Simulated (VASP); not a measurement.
# ZnAg (Pm-3m) in VASP: notebook

Runs on ZnAg. Level: r2SCAN. Tasks: relaxation of cell and atoms, relaxation of the atoms.

Everything below comes from runs of VASP 6.6.1. Logs are shortened: lines on timing, memory, paths and dates and some standing lists are left out, and cuts for length are marked.

## Step 1: The cell of the first run

It takes space group Pm-3m (No. 221, cubic). The conventional cell has a = 3.156 Å, b = 3.156 Å, c = 3.156 Å, α = 90.00°, β = 90.00°, γ = 90.00°. Zn (site symmetry m-3m) has 8 Ag at 2.73 Å and 6 Zn at 3.16 Å within 3.6 Å. Ag (site symmetry m-3m) has 8 Zn at 2.73 Å and 6 Ag at 3.16 Å within 3.6 Å.

## Step 2: Relaxation of cell and atoms, r2SCAN

File POSCAR:

```
ZnAg
1.0
    3.1560000000      0.0000000000      0.0000000000
    0.0000000000      3.1560000000      0.0000000000
    0.0000000000      0.0000000000      3.1560000000
Zn Ag
1 1
Direct
    0.5000000000      0.5000000000      0.5000000000
    0.0000000000      0.0000000000      0.0000000000
```

File INCAR.step1:

```
PREC = Accurate ; ENCUT = 600
ISMEAR = -1 ; SIGMA = 0.1
LREAL = F ; LASPH = T
NELM = 100 ; GGA = PE
ALGO = Normal ; EDIFF = 1E-4
LWAVE = T ; LCHARG = F
```

File INCAR.step2:

```
PREC = Accurate ; ENCUT = 600
EDIFF = 1E-7 ; ISMEAR = -1
SIGMA = 0.1 ; LREAL = F
LASPH = T ; NELM = 100
ALGO = Normal ; ISIF = 3
LWAVE = F ; LCHARG = F
METAGGA = R2SCAN ; LMIXTAU = T
IBRION = 2 ; NSW = 80
EDIFFG = -0.01 ; ISTART = 1
```

File KPOINTS:

```
regular mesh
0
Gamma
  10 10 10
```

Potentials or basis: VASP PAW PBE potentials, release 64 (Zn, Ag).

The run is started by

```
$ cat potpaw_PBE.64/Zn/POTCAR potpaw_PBE.64/Ag/POTCAR > POTCAR
$ cp INCAR.step1 INCAR
$ mpirun -np 1 vasp_std > vasp.out
$ cp INCAR.step2 INCAR
$ mpirun -np 1 vasp_std > vasp.out
```

OUTCAR:

```text
PREC = Accurate
   ENCUT = 600
   EDIFF = 1E-7
   ISMEAR = -1
   LREAL = F
   LASPH = T
   NELM = 100
   ISIF = 3
   METAGGA = R2SCAN
   IBRION = 2
   NSW = 80
   EDIFFG = -0.01
   ISTART = 1

 ion  position               nearest neighbor table
   1  0.500  0.500  0.500-   2 2.73   2 2.73   2 2.73   2 2.73   2 2.73   2 2.73   2 2.73   2 2.73

   2  0.000  0.000  0.000-   1 2.73   1 2.73   1 2.73   1 2.73   1 2.73   1 2.73   1 2.73   1 2.73

  LATTYP: Found a simple cubic cell.
 ALAT       =     3.1560000000

  Lattice vectors:

 A1 = (   3.1560000000,   0.0000000000,   0.0000000000)
 A2 = (   0.0000000000,   3.1560000000,   0.0000000000)
 A3 = (   0.0000000000,   0.0000000000,   3.1560000000)

Analysis of symmetry for initial positions (statically):
=====================================================================
 Subroutine PRICEL returns:
 Original cell was already a primitive cell.

 Routine SETGRP: Setting up the symmetry group for a
 simple cubic supercell.

 Subroutine GETGRP returns: Found 48 space group operations
 (whereof 48 operations were pure point group operations)
 out of a pool of 48 trial point group operations.

The static configuration has the point symmetry O_h .

Analysis of symmetry for dynamics (positions and initial velocities):
=====================================================================
 Subroutine PRICEL returns:
 Original cell was already a primitive cell.

 Routine SETGRP: Setting up the symmetry group for a
 simple cubic supercell.

 Subroutine GETGRP returns: Found 48 space group operations
 (whereof 48 operations were pure point group operations)
 out of a pool of 48 trial point group operations.

The dynamic configuration has the point symmetry O_h .

 Subroutine INISYM returns: Found 48 space group operations
 (whereof 48 operations are pure point group operations),
 and found     1 'primitive' translations

----------------------------------------------------------------------------------------

                                     Primitive cell

  volume of cell :      31.4348

  direct lattice vectors                    reciprocal lattice vectors
     3.156000000  0.000000000  0.000000000     0.316856781  0.000000000  0.000000000
     0.000000000  3.156000000  0.000000000     0.000000000  0.316856781  0.000000000
     0.000000000  0.000000000  3.156000000     0.000000000  0.000000000  0.316856781

  length of vectors
     3.156000000  3.156000000  3.156000000     0.316856781  0.316856781  0.316856781

  position of ions in fractional coordinates (direct lattice)
     0.500000000  0.500000000  0.500000000
     0.000000000  0.000000000  0.000000000

  ion indices of the primitive-cell ions
   primitive index   ion index
                 1           1
                 2           2

----------------------------------------------------------------------------------------

 KPOINTS: regular mesh

Automatic generation of k-mesh.
 Grid dimensions read from file:
 generate k-points for:   10   10   10

 Generating k-lattice:

  Cartesian coordinates                     Fractional coordinates (reciprocal lattice)
     0.031685678  0.000000000  0.000000000     0.100000000  0.000000000  0.000000000
     0.000000000  0.031685678  0.000000000     0.000000000  0.100000000  0.000000000
     0.000000000  0.000000000  0.031685678     0.000000000  0.000000000  0.100000000

  Length of vectors
     0.031685678  0.031685678  0.031685678

  Shift w.r.t. Gamma in fractional coordinates (k-lattice)
     0.000000000  0.000000000  0.000000000

 Subroutine IBZKPT returns following result:
 ===========================================

 Found     56 irreducible k-points:

 Following reciprocal coordinates:
            Coordinates               Weight
  0.000000  0.000000  0.000000      1.000000
  0.100000  0.000000  0.000000      6.000000
  0.200000  0.000000  0.000000      6.000000
  0.300000  0.000000  0.000000      6.000000
  0.400000  0.000000  0.000000      6.000000
  0.500000  0.000000  0.000000      3.000000
[... 16 lines left out ...]
  0.200000  0.100000  0.100000     24.000000
  0.300000  0.100000  0.100000     24.000000
 [... further k-points ...]
   k-points           NKPTS =     56   k-points in BZ     NKDIM =     56   number of bands    NBANDS=     15
   number of dos      NEDOS =    301   number of ions     NIONS =      2
   total plane-waves  NPLWV =  21952
   dimension x,y,z NGX =    28 NGY =   28 NGZ =   28
   dimension x,y,z NGXF=    56 NGYF=   56 NGZF=   56
   ions per type =               1   1
   NGX,Y,Z   is equivalent  to a cutoff of  14.75, 14.75, 14.75 a.u.
   NGXF,Y,Z  is equivalent  to a cutoff of  29.50, 29.50, 29.50 a.u.
 SYSTEM =  unknown system
   PREC   = accura    normal or accurate (medium, high low for compatibility)
   ISTART =      1    job   : 0-new  1-cont  2-samecut
   ICHARG =      0    charge: 1-file 2-atom 10-const
   ISPIN  =      1    spin polarized calculation?
   LNONCOLLINEAR =      F non collinear calculations
   LSORBIT =      F    spin-orbit coupling
   LASPH  =      T    aspherical Exc in radial PAW
   ENCUT  =  600.0 eV  44.10 Ry    6.64 a.u.   6.30  6.30  6.30*2*pi/ulx,y,z
   NELM   =    100;   NELMIN=  2; NELMDL=  0     # of ELM steps
   EDIFF  = 0.1E-06   stopping-criterion for ELM
   LREAL  =      F    real-space projection
   EDIFFG = -.1E-01   stopping-criterion for IOM
   NSW    =     80    number of steps for IOM
   IBRION =      2    ionic relax: 0-MD 1-quasi-New 2-CG
   NFREE  =      1    steps in history (QN), initial steepest desc. (CG)
   ISIF   =      3    stress and relaxation
   ISYM   =      2    0-nonsym 1-usesym 2-fastsym
   POTIM  = 0.5000    time-step for ionic-motion
   TEBEG  =    0.0;   TEEND  =   0.0 temperature during run
   PSTRESS=    0.0 pullay stress
   NELECT =      23.0000    total number of electrons
   NUPDOWN=      -1.0000    fix difference up-down
   EMIN   =  10.00;   EMAX   =-10.00  energy-range for DOS
   EFERMI =   0.00;   METHOD = LEGACY
   ISMEAR =    -1;   SIGMA  =   0.10  broadening in eV -4-tet -1-fermi 0-gaus
   EFERMI_NEDOS =   21; number of points for ismear=-14 and -15
   IALGO  =     38    algorithm
   IMIX   =      4    mixing-type and parameters
     AMIX     =   0.40;   BMIX     =  1.00
     AMIX_MAG =   1.60;   BMIX_MAG =  1.00
  volume/ion in A,a.u.               =      15.72       106.07
  Fermi-wavevector in a.u.,A,eV,Ry     =   1.475187  2.787699 29.608687  2.176177
  Thomas-Fermi vector in A             =   2.589867
   LORBIT       =      0    0 simple, 1 ext, 2 COOP (PROOUT), +10 PAW based schemes
   METAGGA = R2SCAN    functional components
   LHFCALC =     F    Hartree Fock is set to
   AEXX    =    0.0000 exact exchange contribution
   IVDW    =     0    specifies the selected vdW correction
   LEPSILON=     F    determine dielectric tensor
   LRPA    =     F    only Hartree local field effects (RPA)
 conjugate gradient relaxation of ions
 non-spin polarized calculation
  energy-cutoff  :      600.00
  volume of cell :       31.43
 maximum number of plane-waves:      1068
 NGX is ok and might be reduce to    28
   NGX = 13   NGY = 13   NGZ = 13

--------------------------------------- Ionic step        1  -------------------------------------------

 number of electron      22.9999989 magnetization

 Free energy of the ion-electron system (eV)
  ---------------------------------------------------
  ext. energy  EPLUGINS =         0.00000000
  ---------------------------------------------------
  free energy    TOTEN  =       -30.32421527 eV

  energy without entropy =      -30.30478669  energy(sigma->0) =      -30.31450098

------------------------ aborting loop because EDIFF is reached ----------------------------------------

  FORCE on cell =-STRESS in cart. coord.  units (eV):
  Direction    XX          YY          ZZ          XY          YZ          ZX
  --------------------------------------------------------------------------------------
  -------------------------------------------------------------------------------------
  Total       -0.2539758     -0.2539758     -0.2539758     -0.0000000     -0.0000000      0.0000000
  in kB      -12.9447001    -12.9447001    -12.9447001     -0.0000000     -0.0000000      0.0000000
  external PRESSURE =     -12.9447001 kB  Pullay stress =       0.0000000 kB
[... 93 lines left out ...]
  energy  without entropy=      -30.3066233649  energy(sigma->0) =      -30.31630679

--------------------------------------- Ionic step        4  -------------------------------------------

 number of electron      22.9999999 magnetization

 Free energy of the ion-electron system (eV)
  ---------------------------------------------------
  ext. energy  EPLUGINS =         0.00000000
  ---------------------------------------------------
  free energy    TOTEN  =       -30.32598272 eV

  energy without entropy =      -30.30661148  energy(sigma->0) =      -30.31629710

 E-fermi :   6.5002     XC(G=0): -13.1494

 val. band max:        6.4260116540   @ k =   0.4000   0.4000   0.4000
 cond. band min:       6.5765904626   @ k =   0.5000   0.4000   0.3000
 fundamental gap:      0.1505788086
 Fermi energy:         6.5001721668

 k-point     1 :       0.0000    0.0000    0.0000
  band No.  band energies     occupation
      1      -3.5104      2.00000
      2      -1.9434      2.00000
      3      -1.9434      2.00000
      4      -1.3048      2.00000
      5      -1.3048      2.00000
      6      -1.3048      2.00000
      7       0.5924      2.00000
      8       0.5924      2.00000
      9       1.7847      2.00000
     10       1.7847      2.00000
     11       1.7847      2.00000
     12      12.1093      0.00000
     13      12.1093      0.00000
     14      12.1093      0.00000
     15      17.5876      0.00000
[... 397 lines left out ...]
 k-point    24 :       0.3000    0.1000    0.1000
  band No.  band energies     occupation
      1      -1.9386      2.00000
      2      -1.6587      2.00000
      3      -1.5435      2.00000
      4      -1.3618      2.00000
      5      -1.2996      2.00000
      6      -1.1553      2.00000
      7       0.5384      2.00000
      8       0.8163      2.00000
      9       1.1672      2.00000
     10       1.3209      2.00000
     11       1.6525      2.00000
     12       6.6256      0.44406
     13      12.9338      0.00000
     14      13.0686      0.00000
     15      19.0177      0.00000

 [... further k-points ...]

------------------------ aborting loop because EDIFF is reached ----------------------------------------

  FORCE on cell =-STRESS in cart. coord.  units (eV):
  Direction    XX          YY          ZZ          XY          YZ          ZX
  --------------------------------------------------------------------------------------
  -------------------------------------------------------------------------------------
  Total        0.0000265      0.0000265      0.0000265      0.0000000     -0.0000000      0.0000000
  in kB        0.0013679      0.0013679      0.0013679      0.0000000     -0.0000000      0.0000000
  external PRESSURE =       0.0013679 kB  Pullay stress =       0.0000000 kB
[... 17 lines left out ...]
  FREE ENERGIE OF THE ION-ELECTRON SYSTEM (eV)
  ---------------------------------------------------
  free  energy   TOTEN  =       -30.3259827179 eV

  energy  without entropy=      -30.3066114799  energy(sigma->0) =      -30.31629710

 reached required accuracy - stopping structural energy minimisation
```

It took 9.2 min on 1 thread of Intel Xeon 8259CL, shared host; peak memory 0.2 GiB.

What came out:

- Free energy: -30.3260 eV
- Relaxed volume: 15.53 Å³/atom
- Relaxed cell: a = 3.143 Å, b = 3.143 Å, c = 3.143 Å, α = 90.00°, β = 90.00°, γ = 90.00°
- Space group after relaxing (to 0.1 Å): Pm-3m (No. 221)
- Energy gained by relaxing: 0.9 meV/atom
- Ionic steps: 4
- Pressure after relaxing: 0.0 GPa
- Band gap on the k mesh: zero (an odd number of electrons rules out a gap without spin polarisation)

The path:
```csv
step,energy change (eV),largest force (eV/Å),pressure (GPa),volume (Å³)
1,0.0000,0.0000,-1.29,31.43
2,-0.0015,0.0000,0.72,30.86
3,-0.0018,0.0000,0.11,31.02
4,-0.0018,0.0000,0.00,31.06
```

Final structure:
```
CELL_PARAMETERS angstrom
3.14330 0.00000 0.00000
0.00000 3.14330 0.00000
0.00000 0.00000 3.14330
ATOMIC_POSITIONS crystal
Zn 0.50000 0.50000 0.50000
Ag 0.00000 0.00000 0.00000
```

Levels at points of the mesh, in eV from the Fermi level:
| k point | band 9 | band 10 | band 11 | band 12 | band 13 | band 14 | band 15 |
| --- | --- | --- | --- | --- | --- | --- | --- |
| (0.00, 0.00, 0.00) | -4.72 | -4.72 | -4.72 | 5.61 | 5.61 | 5.61 | 11.09 |
| (0.50, 0.00, 0.00) | -5.55 | -5.50 | -4.85 | -2.88 | 11.04 | 11.04 | 11.15 |
| (0.50, 0.50, 0.00) | -4.92 | -4.35 | -1.83 | -1.83 | 1.50 | 2.32 | 11.44 |
| (0.50, 0.50, 0.50) | -4.32 | -4.32 | 1.99 | 4.22 | 4.22 | 4.22 | 4.79 |

Caveat: the PAW data sets were made with another functional, which shifts forces and pressure a little.

## Step 3: Relaxation of the atoms, r2SCAN

This run uses another cell than the first one, of 14.56 Å³/atom.

File POSCAR:

```
ZnAg
1.0
    3.0768020500      0.0000000000      0.0000000000
    0.0000000000      3.0768020500      0.0000000000
    0.0000000000      0.0000000000      3.0768020500
Zn Ag
1 1
Direct
    0.5000000000      0.5000000000      0.5000000000
    0.0000000000      0.0000000000      0.0000000000
```

File INCAR.step1:

```
SYSTEM = ZnAg
ALGO = Normal
EDIFF = 1E-4
ENCUT = 520
GGA = PE
ISMEAR = -1
LASPH = .True.
LCHARG = .False.
LREAL = .False.
LWAVE = .True.
NELM = 60
PREC = Accurate
SIGMA = 0.1
```

File INCAR.step2:

```
SYSTEM = ZnAg
ALGO = Normal
EDIFF = 1E-7
EDIFFG = -0.01
ENCUT = 520
IBRION = 2
ISIF = 2
ISMEAR = -1
ISTART = 1
LASPH = .True.
LCHARG = .False.
LMIXTAU = .True.
LREAL = .False.
LWAVE = .False.
METAGGA = R2SCAN
NELM = 60
NSW = 50
PREC = Accurate
SIGMA = 0.1
```

File KPOINTS:

```
k-points
0
Gamma
  11 11 11
  0 0 0
```

Potentials or basis: VASP PAW PBE potentials, release 64 (Zn, Ag).

The run is started by

```
$ cat potpaw_PBE.64/Zn/POTCAR potpaw_PBE.64/Ag/POTCAR > POTCAR
$ cp INCAR.step1 INCAR
$ mpirun -np 1 vasp_std > vasp.out
$ cp INCAR.step2 INCAR
$ mpirun -np 1 vasp_std > vasp.out
```

OUTCAR:

```text
SYSTEM = ZnAg
   EDIFF = 1E-7
   EDIFFG = -0.01
   ENCUT = 520
   IBRION = 2
   ISIF = 2
   ISMEAR = -1
   ISTART = 1
   LASPH = .True.
   LREAL = .False.
   METAGGA = R2SCAN
   NELM = 60
   NSW = 50
   PREC = Accurate

 ion  position               nearest neighbor table
   1  0.500  0.500  0.500-   2 2.66   2 2.66   2 2.66   2 2.66   2 2.66   2 2.66   2 2.66   2 2.66

   2  0.000  0.000  0.000-   1 2.66   1 2.66   1 2.66   1 2.66   1 2.66   1 2.66   1 2.66   1 2.66

  LATTYP: Found a simple cubic cell.
 ALAT       =     3.0768020500

  Lattice vectors:

 A1 = (   3.0768020500,   0.0000000000,   0.0000000000)
 A2 = (   0.0000000000,   3.0768020500,   0.0000000000)
 A3 = (   0.0000000000,   0.0000000000,   3.0768020500)

Analysis of symmetry for initial positions (statically):
=====================================================================
 Subroutine PRICEL returns:
 Original cell was already a primitive cell.

 Routine SETGRP: Setting up the symmetry group for a
 simple cubic supercell.

 Subroutine GETGRP returns: Found 48 space group operations
[... 181 lines left out ...]
      7       1.1164      2.00000
      8       1.1164      2.00000
      9       2.4066      2.00000
     10       2.4066      2.00000
     11       2.4066      2.00000
     12      13.0152      0.00000
     13      13.0152      0.00000
     14      13.0152      0.00000
[... 401 lines left out ...]
      2      -1.1862      2.00000
      3      -1.0914      2.00000
      4      -0.7673      2.00000
      5      -0.7561      2.00000
      6      -0.5895      2.00000
      7       1.0125      2.00000
      8       1.3434      2.00000
      9       1.7884      2.00000
     10       1.8236      2.00000
     11       2.2731      2.00000
     12       7.9543      0.00045
     13      13.8821      0.00000
     14      13.9355      0.00000
     15      20.0879      0.00000

 [... further k-points ...]

------------------------ aborting loop because EDIFF is reached ----------------------------------------

  FORCE on cell =-STRESS in cart. coord.  units (eV):
  Direction    XX          YY          ZZ          XY          YZ          ZX
  --------------------------------------------------------------------------------------
  -------------------------------------------------------------------------------------
  Total        1.4906833      1.4906833      1.4906833      0.0000000     -0.0000000     -0.0000000
  in kB       81.9968757     81.9968757     81.9968757      0.0000000     -0.0000000     -0.0000000
  external PRESSURE =      81.9968757 kB  Pullay stress =       0.0000000 kB

 VOLUME and BASIS-vectors are now :
 -----------------------------------------------------------------------------
  energy-cutoff  :      520.00
  volume of cell :       29.13
      direct lattice vectors                 reciprocal lattice vectors
     3.076802050  0.000000000  0.000000000     0.325012784  0.000000000  0.000000000
     0.000000000  3.076802050  0.000000000     0.000000000  0.325012784  0.000000000
     0.000000000  0.000000000  3.076802050     0.000000000  0.000000000  0.325012784

 POSITION                                       TOTAL-FORCE (eV/Angst)
 -----------------------------------------------------------------------------------
      1.53840      1.53840      1.53840         0.000000      0.000000      0.000000
      0.00000      0.00000      0.00000         0.000000      0.000000      0.000000
 -----------------------------------------------------------------------------------
    total drift:                                0.000000      0.000000     -0.000000

  FREE ENERGIE OF THE ION-ELECTRON SYSTEM (eV)
  ---------------------------------------------------
  free  energy   TOTEN  =       -30.2874950397 eV

  energy  without entropy=      -30.2742721765  energy(sigma->0) =      -30.28088361

 reached required accuracy - stopping structural energy minimisation
```

OUTCAR.step1:

```text
SYSTEM = ZnAg
   EDIFF = 1E-4
   ENCUT = 520
   GGA = PE
   ISMEAR = -1
   LASPH = .True.
   LREAL = .False.
[... 653 lines left out ...]
      1.53840      1.53840      1.53840         0.000000      0.000000      0.000000
      0.00000      0.00000      0.00000         0.000000      0.000000      0.000000
 -----------------------------------------------------------------------------------
    total drift:                                0.000000      0.000000     -0.000000

  FREE ENERGIE OF THE ION-ELECTRON SYSTEM (eV)
  ---------------------------------------------------
  free  energy   TOTEN  =        -3.8166311407 eV

  energy  without entropy=       -3.8027154387  energy(sigma->0) =       -3.80967329
```

OSZICAR.step1:

```text
N       E                     dE             d eps       ncg     rms          rms(c)
DAV:   1     0.120913184774E+03    0.12091E+03   -0.11785E+04  1712   0.203E+03
DAV:   2    -0.955185411931E+00   -0.12187E+03   -0.11852E+03  1722   0.340E+02
DAV:   3    -0.430146369430E+01   -0.33463E+01   -0.33399E+01  1911   0.678E+01
DAV:   4    -0.431980987568E+01   -0.18346E-01   -0.18344E-01  2037   0.434E+00
DAV:   5    -0.432001097762E+01   -0.20110E-03   -0.20110E-03  2023   0.445E-01    0.769E+00
DAV:   6    -0.384613713291E+01    0.47387E+00   -0.18867E+00  1785   0.189E+01    0.491E+00
DAV:   7    -0.382613803648E+01    0.19999E-01   -0.30875E-02  2143   0.498E+00    0.270E+00
DAV:   8    -0.381662836966E+01    0.95097E-02   -0.65551E-03  1967   0.996E-01    0.110E-01
DAV:   9    -0.381663114072E+01   -0.27711E-05   -0.10722E-04  1414   0.239E-01
   1 F= -.38166311E+01 E0= -.38096733E+01  d E =-.139157E-01
```

Wall time 2.1 min (1 thread of Intel Xeon 8259CL, shared host); peak memory 0.16 GiB.

What came out:

* Free energy: -30.2875 eV
* Pressure after relaxing: 8.2 GPa
* Band gap on the k mesh: zero (an odd number of electrons rules out a gap without spin polarisation)

Final structure:
```
CELL_PARAMETERS angstrom
3.07680 0.00000 0.00000
0.00000 3.07680 0.00000
0.00000 0.00000 3.07680
ATOMIC_POSITIONS crystal
Zn 0.50000 0.50000 0.50000
Ag 0.00000 0.00000 0.00000
```

Caveat: the relaxation stopped at its first step, so nothing moved; the PAW data sets were made with another functional, which shifts forces and pressure a little.

The gap in the log of VASP goes by the Fermi energy; the results here count the filled bands.